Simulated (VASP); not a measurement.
A run of VASP 6.6.1 is set up as follows.

File INCAR:

```
SYSTEM = La7P8
ALGO = Normal ; EDIFF = 1E-6
ENCUT = 520 ; GGA = PE
ISIF = 2 ; ISMEAR = -1
LASPH = .True. ; LCHARG = .False.
LREAL = Auto ; LWAVE = .False.
NBANDS = 72 ; NELM = 80
PREC = Accurate ; SIGMA = 0.05
```

The input KPOINTS:

```
k-points
0
Gamma
  2 2 2
  0 0 0
```

POSCAR

```
La7P8
1.0
    0.0000000000      5.9839240000      5.9839240000
    5.9839240000      0.0000000000      5.9839240000
    5.9839240000      5.9839240000      0.0000000000
La P
7 8
Direct
   -0.0006798215     -0.0007391471     -0.0009692636
   -0.0005436232     -0.0007785861      0.4993078121
   -0.0008221194      0.4991715303      0.4992318586
    0.4990000709     -0.0006655332     -0.0006421372
    0.4996371110     -0.0005005913      0.4991374389
    0.4994250428      0.4993339655     -0.0008169389
    0.4992880926      0.4993673048      0.4991921689
    0.2576344553      0.2417268334      0.2566580057
    0.2573860397      0.2418443984      0.7414481701
    0.2499958221      0.7491716138      0.2492175703
    0.2577641360      0.7570716139      0.7413354515
    0.7423786632      0.2416408531      0.2567708915
    0.7499316502      0.2492737207      0.7492509932
    0.7419311308      0.7572663857      0.2568724970
    0.7422295136      0.7571534999      0.7412587459
```

Potentials or basis: VASP PAW PBE potentials, release 64 (La, P).

Run with:

```console
$ cat potpaw_PBE.64/La/POTCAR potpaw_PBE.64/P/POTCAR > POTCAR
$ mpirun -np 1 vasp_std > vasp.out
```

Q: What does it give for the largest force?

A: 0.008 eV/Å.

Q: Predict the band gap on the k mesh.

A: None (metal or under the smearing width).

Q: Estimate the pressure.

A: 2.1 GPa.

Forces on the atoms (eV/Å):
```
La   0.002  0.004 -0.002
La  -0.003 -0.002  0.000
La  -0.001 -0.001  0.004
La  -0.002  0.001  0.002
La  -0.004 -0.003 -0.002
La   0.000 -0.001 -0.002
La   0.001 -0.002 -0.001
P    0.005  0.006  0.000
P   -0.005  0.001  0.000
P   -0.002 -0.004 -0.001
P    0.003  0.003  0.006
P    0.002  0.001 -0.004
P   -0.006 -0.003 -0.002
P    0.005  0.003  0.002
P    0.005 -0.004  0.000
```

Caveat: the k mesh is coarse (spacing up to 0.45 Å⁻¹), so the values aren't converged. Spin-orbit coupling is left out, which matters for the levels of La.

Timing: the PBE single point behind this (15 atoms in its input) needed 7.4 min (wall time) on one MPI rank of Intel Xeon 6975P-C (Granite Rapids). The host was shared, so the time is rough.
